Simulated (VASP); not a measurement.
# CsRb3 (P1) in VASP: notebook

CsRb3 is run at these levels: PBEsol; tasks: single point.

Everything below comes from runs of VASP 6.6.1. Logs are shortened: lines on timing, memory, paths and dates and some standing lists are left out, and cuts for length are marked.

## 1. The cell of the first run

The typed cell holds 4 atoms: a = 7.382 Å, b = 7.481 Å, c = 7.447 Å, α = 90.14°, β = 91.45°, γ = 87.02°.

## 2. Single point, PBEsol

File INCAR:

```
PREC     = Accurate       # precision mode
ENCUT    = 520            # plane-wave cutoff, eV
EDIFF    = 1E-6           # SCF threshold, eV
ISMEAR   = -1             # smearing method
SIGMA    = 0.1            # smearing width, eV
LREAL    = F              # projectors in reciprocal space
LASPH    = T              # aspherical terms in the spheres
NELM     = 60             # most SCF steps
ALGO     = Normal         # electronic algorithm
ISIF     = 2              # what is computed and relaxed
LWAVE    = F              # write WAVECAR
LCHARG   = F              # write CHGCAR
GGA      = PS             # functional
NBANDS   = 26             # bands
```

File KPOINTS:

```
Automatic mesh
0
Gamma
  2 2 2
```

File POSCAR:

```
CsRb3
1.0
    7.3792500000      0.1929400000     -0.0936200000
    0.1929400000      7.4785800000     -0.0076300000
   -0.0936200000     -0.0076300000      7.4465700000
Cs Rb
1 3
Direct
    0.9997300000      0.0038900000      0.0011900000
    0.0072325631      0.5000700533      0.5024640313
    0.4976400000      0.9989500000      0.5023800000
    0.5009100000      0.5051900000      0.9983900000
```

Potentials or basis: VASP PAW PBE potentials, release 64 (Cs_sv, Rb_sv).

Launch:

```
cat potpaw_PBE.64/Cs_sv/POTCAR potpaw_PBE.64/Rb_sv/POTCAR > POTCAR
mpirun -np 1 vasp_std > vasp.out
```

OUTCAR:

```text
PREC = Accurate
   ENCUT = 520
   EDIFF = 1E-6
   ISMEAR = -1
   LREAL = F
   LASPH = T
   NELM = 60
   ISIF = 2
   GGA = PS

 ion  position               nearest neighbor table
   1  1.000  0.004  0.001-
   2  0.007  0.500  0.502-   3 5.07   4 5.12   3 5.16   4 5.23   4 5.30   4 5.32   3 5.33   3 5.45

   3  0.498  0.999  0.502-   2 5.07   2 5.16   4 5.23   4 5.26   4 5.28   2 5.33   4 5.34   2 5.45

   4  0.501  0.505  0.998-   2 5.12   3 5.23   2 5.23   3 5.26   3 5.28   2 5.30   2 5.32   3 5.34

  LATTYP: Found a triclinic cell.
 ALAT       =     7.3823655498
 B/A-ratio  =     1.0133706137
 C/A-ratio  =     1.0087772464
 COS(alpha) =     0.0023682535
 COS(beta)  =     0.0252732659
 COS(gamma) =     0.0519190175

  Lattice vectors:

 A1 = (  -7.3792500000,  -0.1929400000,   0.0936200000)
 A2 = (  -0.1929400000,  -7.4785800000,   0.0076300000)
 A3 = (  -0.0936200000,  -0.0076300000,   7.4465700000)

Analysis of symmetry for initial positions (statically):
=====================================================================
 Subroutine PRICEL returns:
 Original cell was already a primitive cell.

 Routine SETGRP: Setting up the symmetry group for a
 triclinic supercell.

 Subroutine GETGRP returns: Found  1 space group operations
 (whereof  1 operations were pure point group operations)
 out of a pool of  2 trial point group operations.

The static configuration has the point symmetry C_1 .

Analysis of symmetry for dynamics (positions and initial velocities):
=====================================================================
 Subroutine PRICEL returns:
 Original cell was already a primitive cell.

 Routine SETGRP: Setting up the symmetry group for a
 triclinic supercell.

 Subroutine GETGRP returns: Found  1 space group operations
 (whereof  1 operations were pure point group operations)
 out of a pool of  2 trial point group operations.

The dynamic configuration has the point symmetry C_1 .

 Subroutine INISYM returns: Found  1 space group operations
 (whereof  1 operations are pure point group operations),
 and found     1 'primitive' translations

----------------------------------------------------------------------------------------

                                     Primitive cell

  volume of cell :     410.6058

  direct lattice vectors                    reciprocal lattice vectors
     7.379250000  0.192940000 -0.093620000     0.135628157 -0.003497337  0.001701565
     0.192940000  7.478580000 -0.007630000    -0.003497337  0.133805547  0.000093132
    -0.093620000 -0.007630000  7.446570000     0.001701565  0.000093132  0.134311503

  length of vectors
     7.382365550  7.481072308  7.447162392     0.135683911  0.133851277  0.134322314

  position of ions in fractional coordinates (direct lattice)
     0.999730000  0.003890000  0.001190000
     0.007232563  0.500070053  0.502464031
     0.497640000  0.998950000  0.502380000
     0.500910000  0.505190000  0.998390000

  ion indices of the primitive-cell ions
   primitive index   ion index
                 1           1
                 2           2
                 3           3
                 4           4

----------------------------------------------------------------------------------------

 KPOINTS: Automatic mesh

Automatic generation of k-mesh.
 Grid dimensions read from file:
 generate k-points for:    2    2    2

 Generating k-lattice:

  Cartesian coordinates                     Fractional coordinates (reciprocal lattice)
     0.067814078 -0.001748668  0.000850783     0.500000000  0.000000000  0.000000000
    -0.001748668  0.066902773  0.000046566    -0.000000000  0.500000000  0.000000000
     0.000850783  0.000046566  0.067155752     0.000000000  0.000000000  0.500000000

  Length of vectors
     0.067841955  0.066925639  0.067161157

  Shift w.r.t. Gamma in fractional coordinates (k-lattice)
     0.000000000  0.000000000  0.000000000

 Subroutine IBZKPT returns following result:
 ===========================================

 Found      8 irreducible k-points:

 Following reciprocal coordinates:
            Coordinates               Weight
  0.000000  0.000000  0.000000      1.000000
  0.500000 -0.000000  0.000000      1.000000
  0.000000  0.500000 -0.000000      1.000000
  0.500000  0.500000 -0.000000      1.000000
 -0.000000  0.000000  0.500000      1.000000
  0.500000 -0.000000  0.500000      1.000000
 -0.000000  0.500000  0.500000      1.000000
  0.500000  0.500000  0.500000      1.000000
   k-points           NKPTS =      8   k-points in BZ     NKDIM =      8   number of bands    NBANDS=     26
   number of dos      NEDOS =    301   number of ions     NIONS =      4
   total plane-waves  NPLWV = 175616
   dimension x,y,z NGX =    56 NGY =   56 NGZ =   56
   dimension x,y,z NGXF=   112 NGYF=  112 NGZF=  112
   ions per type =               1   3
   NGX,Y,Z   is equivalent  to a cutoff of  12.61, 12.44, 12.50 a.u.
   NGXF,Y,Z  is equivalent  to a cutoff of  25.22, 24.89, 25.00 a.u.
 SYSTEM =  unknown system
   PREC   = accura    normal or accurate (medium, high low for compatibility)
   ISTART =      0    job   : 0-new  1-cont  2-samecut
   ICHARG =      2    charge: 1-file 2-atom 10-const
   ISPIN  =      1    spin polarized calculation?
   LNONCOLLINEAR =      F non collinear calculations
   LSORBIT =      F    spin-orbit coupling
   LASPH  =      T    aspherical Exc in radial PAW
   ENCUT  =  520.0 eV  38.22 Ry    6.18 a.u.  13.73 13.91 13.85*2*pi/ulx,y,z
   NELM   =     60;   NELMIN=  2; NELMDL= -5     # of ELM steps
   EDIFF  = 0.1E-05   stopping-criterion for ELM
   LREAL  =      F    real-space projection
   EDIFFG = 0.1E-04   stopping-criterion for IOM
   NSW    =      0    number of steps for IOM
   IBRION =     -1    ionic relax: 0-MD 1-quasi-New 2-CG
   NFREE  =      0    steps in history (QN), initial steepest desc. (CG)
   ISIF   =      2    stress and relaxation
   ISYM   =      2    0-nonsym 1-usesym 2-fastsym
   POTIM  = 0.5000    time-step for ionic-motion
   TEBEG  =    0.0;   TEEND  =   0.0 temperature during run
   PSTRESS=    0.0 pullay stress
   NELECT =      36.0000    total number of electrons
   NUPDOWN=      -1.0000    fix difference up-down
   EMIN   =  10.00;   EMAX   =-10.00  energy-range for DOS
   EFERMI =   0.00;   METHOD = LEGACY
   ISMEAR =    -1;   SIGMA  =   0.10  broadening in eV -4-tet -1-fermi 0-gaus
   EFERMI_NEDOS =   21; number of points for ismear=-14 and -15
   IALGO  =     38    algorithm
   IMIX   =      4    mixing-type and parameters
     AMIX     =   0.40;   BMIX     =  1.00
     AMIX_MAG =   1.60;   BMIX_MAG =  1.00
  volume/ion in A,a.u.               =     102.65       692.73
  Fermi-wavevector in a.u.,A,eV,Ry     =   0.727278  1.374357  7.196580  0.528934
  Thomas-Fermi vector in A             =   1.818462
   LORBIT       =      0    0 simple, 1 ext, 2 COOP (PROOUT), +10 PAW based schemes
   GGA     = PS    functional components
   LHFCALC =     F    Hartree Fock is set to
   AEXX    =    0.0000 exact exchange contribution
   IVDW    =     0    specifies the selected vdW correction
   LEPSILON=     F    determine dielectric tensor
   LRPA    =     F    only Hartree local field effects (RPA)
 non-spin polarized calculation
  energy-cutoff  :      520.00
  volume of cell :      410.61
 maximum number of plane-waves:     11084
 NGX is ok and might be reduce to    56
   NGX = 27   NGY = 27   NGZ = 27

 number of electron      35.9999999 magnetization

 Free energy of the ion-electron system (eV)
  ---------------------------------------------------
  ext. energy  EPLUGINS =         0.00000000
  ---------------------------------------------------
  free energy    TOTEN  =        -4.01370365 eV

  energy without entropy =       -3.81138841  energy(sigma->0) =       -3.91254603

 E-fermi :  -0.2150     XC(G=0):  -5.3677

 val. band max:       -0.2154362671   @ k =   0.5000   0.5000  -0.0000
 cond. band min:      -0.1152850123   @ k =   0.5000   0.5000   0.5000
 fundamental gap:      0.1001512548
 Fermi energy:        -0.2149979069

 k-point     1 :       0.0000    0.0000    0.0000
  band No.  band energies     occupation
      1     -28.9519      2.00000
      2     -28.9494      2.00000
      3     -28.9482      2.00000
      4     -23.8925      2.00000
      5     -13.0627      2.00000
      6     -13.0606      2.00000
[... 18 lines left out ...]
     25       1.5144      0.00000
     26       1.5347      0.00000

 k-point     2 :       0.5000   -0.0000    0.0000
  band No.  band energies     occupation
      1     -28.9517      2.00000
      2     -28.9490      2.00000
      3     -28.9488      2.00000
      4     -23.8924      2.00000
      5     -13.0541      2.00000
      6     -13.0511      2.00000
[... 18 lines left out ...]
     25       1.8979      0.00000
     26       2.1152      0.00000

 k-point     3 :       0.0000    0.5000   -0.0000
  band No.  band energies     occupation
      1     -28.9517      2.00000
      2     -28.9492      2.00000
      3     -28.9487      2.00000
      4     -23.8925      2.00000
      5     -13.0563      2.00000
      6     -13.0503      2.00000
[... 18 lines left out ...]
     25       1.9053      0.00000
     26       2.1530      0.00000

 k-point     4 :       0.5000    0.5000   -0.0000
  band No.  band energies     occupation
      1     -28.9515      2.00000
      2     -28.9493      2.00000
      3     -28.9487      2.00000
      4     -23.8924      2.00000
      5     -13.0621      2.00000
      6     -13.0502      2.00000
[... 18 lines left out ...]
     25       1.9020      0.00000
     26       1.9093      0.00000

 k-point     5 :      -0.0000    0.0000    0.5000
  band No.  band energies     occupation
      1     -28.9515      2.00000
      2     -28.9498      2.00000
      3     -28.9482      2.00000
      4     -23.8924      2.00000
      5     -13.0569      2.00000
      6     -13.0498      2.00000
[... 18 lines left out ...]
     25       1.8960      0.00000
     26       2.1085      0.00000

 k-point     6 :       0.5000   -0.0000    0.5000
  band No.  band energies     occupation
      1     -28.9515      2.00000
      2     -28.9492      2.00000
      3     -28.9488      2.00000
      4     -23.8924      2.00000
      5     -13.0627      2.00000
      6     -13.0472      2.00000
[... 18 lines left out ...]
     25       1.8650      0.00000
     26       1.8890      0.00000

 k-point     7 :      -0.0000    0.5000    0.5000
  band No.  band energies     occupation
      1     -28.9515      2.00000
      2     -28.9492      2.00000
      3     -28.9489      2.00000
      4     -23.8924      2.00000
      5     -13.0610      2.00000
      6     -13.0460      2.00000
[... 18 lines left out ...]
     25       1.9019      0.00000
     26       1.9105      0.00000

 k-point     8 :       0.5000    0.5000    0.5000
  band No.  band energies     occupation
      1     -28.9515      2.00000
      2     -28.9493      2.00000
      3     -28.9487      2.00000
      4     -23.8924      2.00000
      5     -13.0669      2.00000
      6     -13.0634      2.00000
[... 18 lines left out ...]
     25       2.5637      0.00000
     26       2.6058      0.00000

------------------------ aborting loop because EDIFF is reached ----------------------------------------

  FORCE on cell =-STRESS in cart. coord.  units (eV):
  Direction    XX          YY          ZZ          XY          YZ          ZX
  --------------------------------------------------------------------------------------
  -------------------------------------------------------------------------------------
  Total       -0.4488587     -0.4789214     -0.4524835     -0.0659543      0.0004165      0.0278232
  in kB       -1.7514395     -1.8687438     -1.7655832     -0.2573527      0.0016252      0.1085658
  external PRESSURE =      -1.7952555 kB  Pullay stress =       0.0000000 kB

 VOLUME and BASIS-vectors are now :
 -----------------------------------------------------------------------------
  energy-cutoff  :      520.00
  volume of cell :      410.61
      direct lattice vectors                 reciprocal lattice vectors
     7.379250000  0.192940000 -0.093620000     0.135628157 -0.003497337  0.001701565
     0.192940000  7.478580000 -0.007630000    -0.003497337  0.133805547  0.000093132
    -0.093620000 -0.007630000  7.446570000     0.001701565  0.000093132  0.134311503

 POSITION                                       TOTAL-FORCE (eV/Angst)
 -----------------------------------------------------------------------------------
      7.37790      0.22197     -0.08476        -0.002140     -0.002186      0.001900
      0.10281      3.73738      3.73714        -0.010938      0.005553     -0.004636
      3.81791      7.56291      3.68680         0.010073      0.002606     -0.003932
      3.70034      3.86713      7.38383         0.003005     -0.005973      0.006667
 -----------------------------------------------------------------------------------
    total drift:                               -0.000009      0.000043     -0.000084

  FREE ENERGIE OF THE ION-ELECTRON SYSTEM (eV)
  ---------------------------------------------------
  free  energy   TOTEN  =        -4.0137036542 eV

  energy  without entropy=       -3.8113884092  energy(sigma->0) =       -3.91254603
```

Wall time 2.1 min (1 thread of Intel Xeon 8259CL, shared host); peak memory 0.43 GiB.

Results:

| Quantity | Value |
| --- | --- |
| Free energy | -4.0137 eV |
| Pressure | -0.2 GPa |
| Largest force | 0.013 eV/Å |
| Band gap on the k mesh | zero (bands 18 and 19 overlap by 0.69 eV) |

Forces on the atoms (eV/Å):
```
Cs  -0.002 -0.002  0.002
Rb  -0.011  0.006 -0.005
Rb   0.010  0.003 -0.004
Rb   0.003 -0.006  0.007
```

Caveat: the k points lie up to 0.43 Å⁻¹ apart, too coarse for converged energies and pressures of a metal; the PAW data sets were made with another functional, which shifts forces and pressure a little; spin-orbit coupling is left out, which moves the levels of the heavy elements.

[end of part 1 of 2]
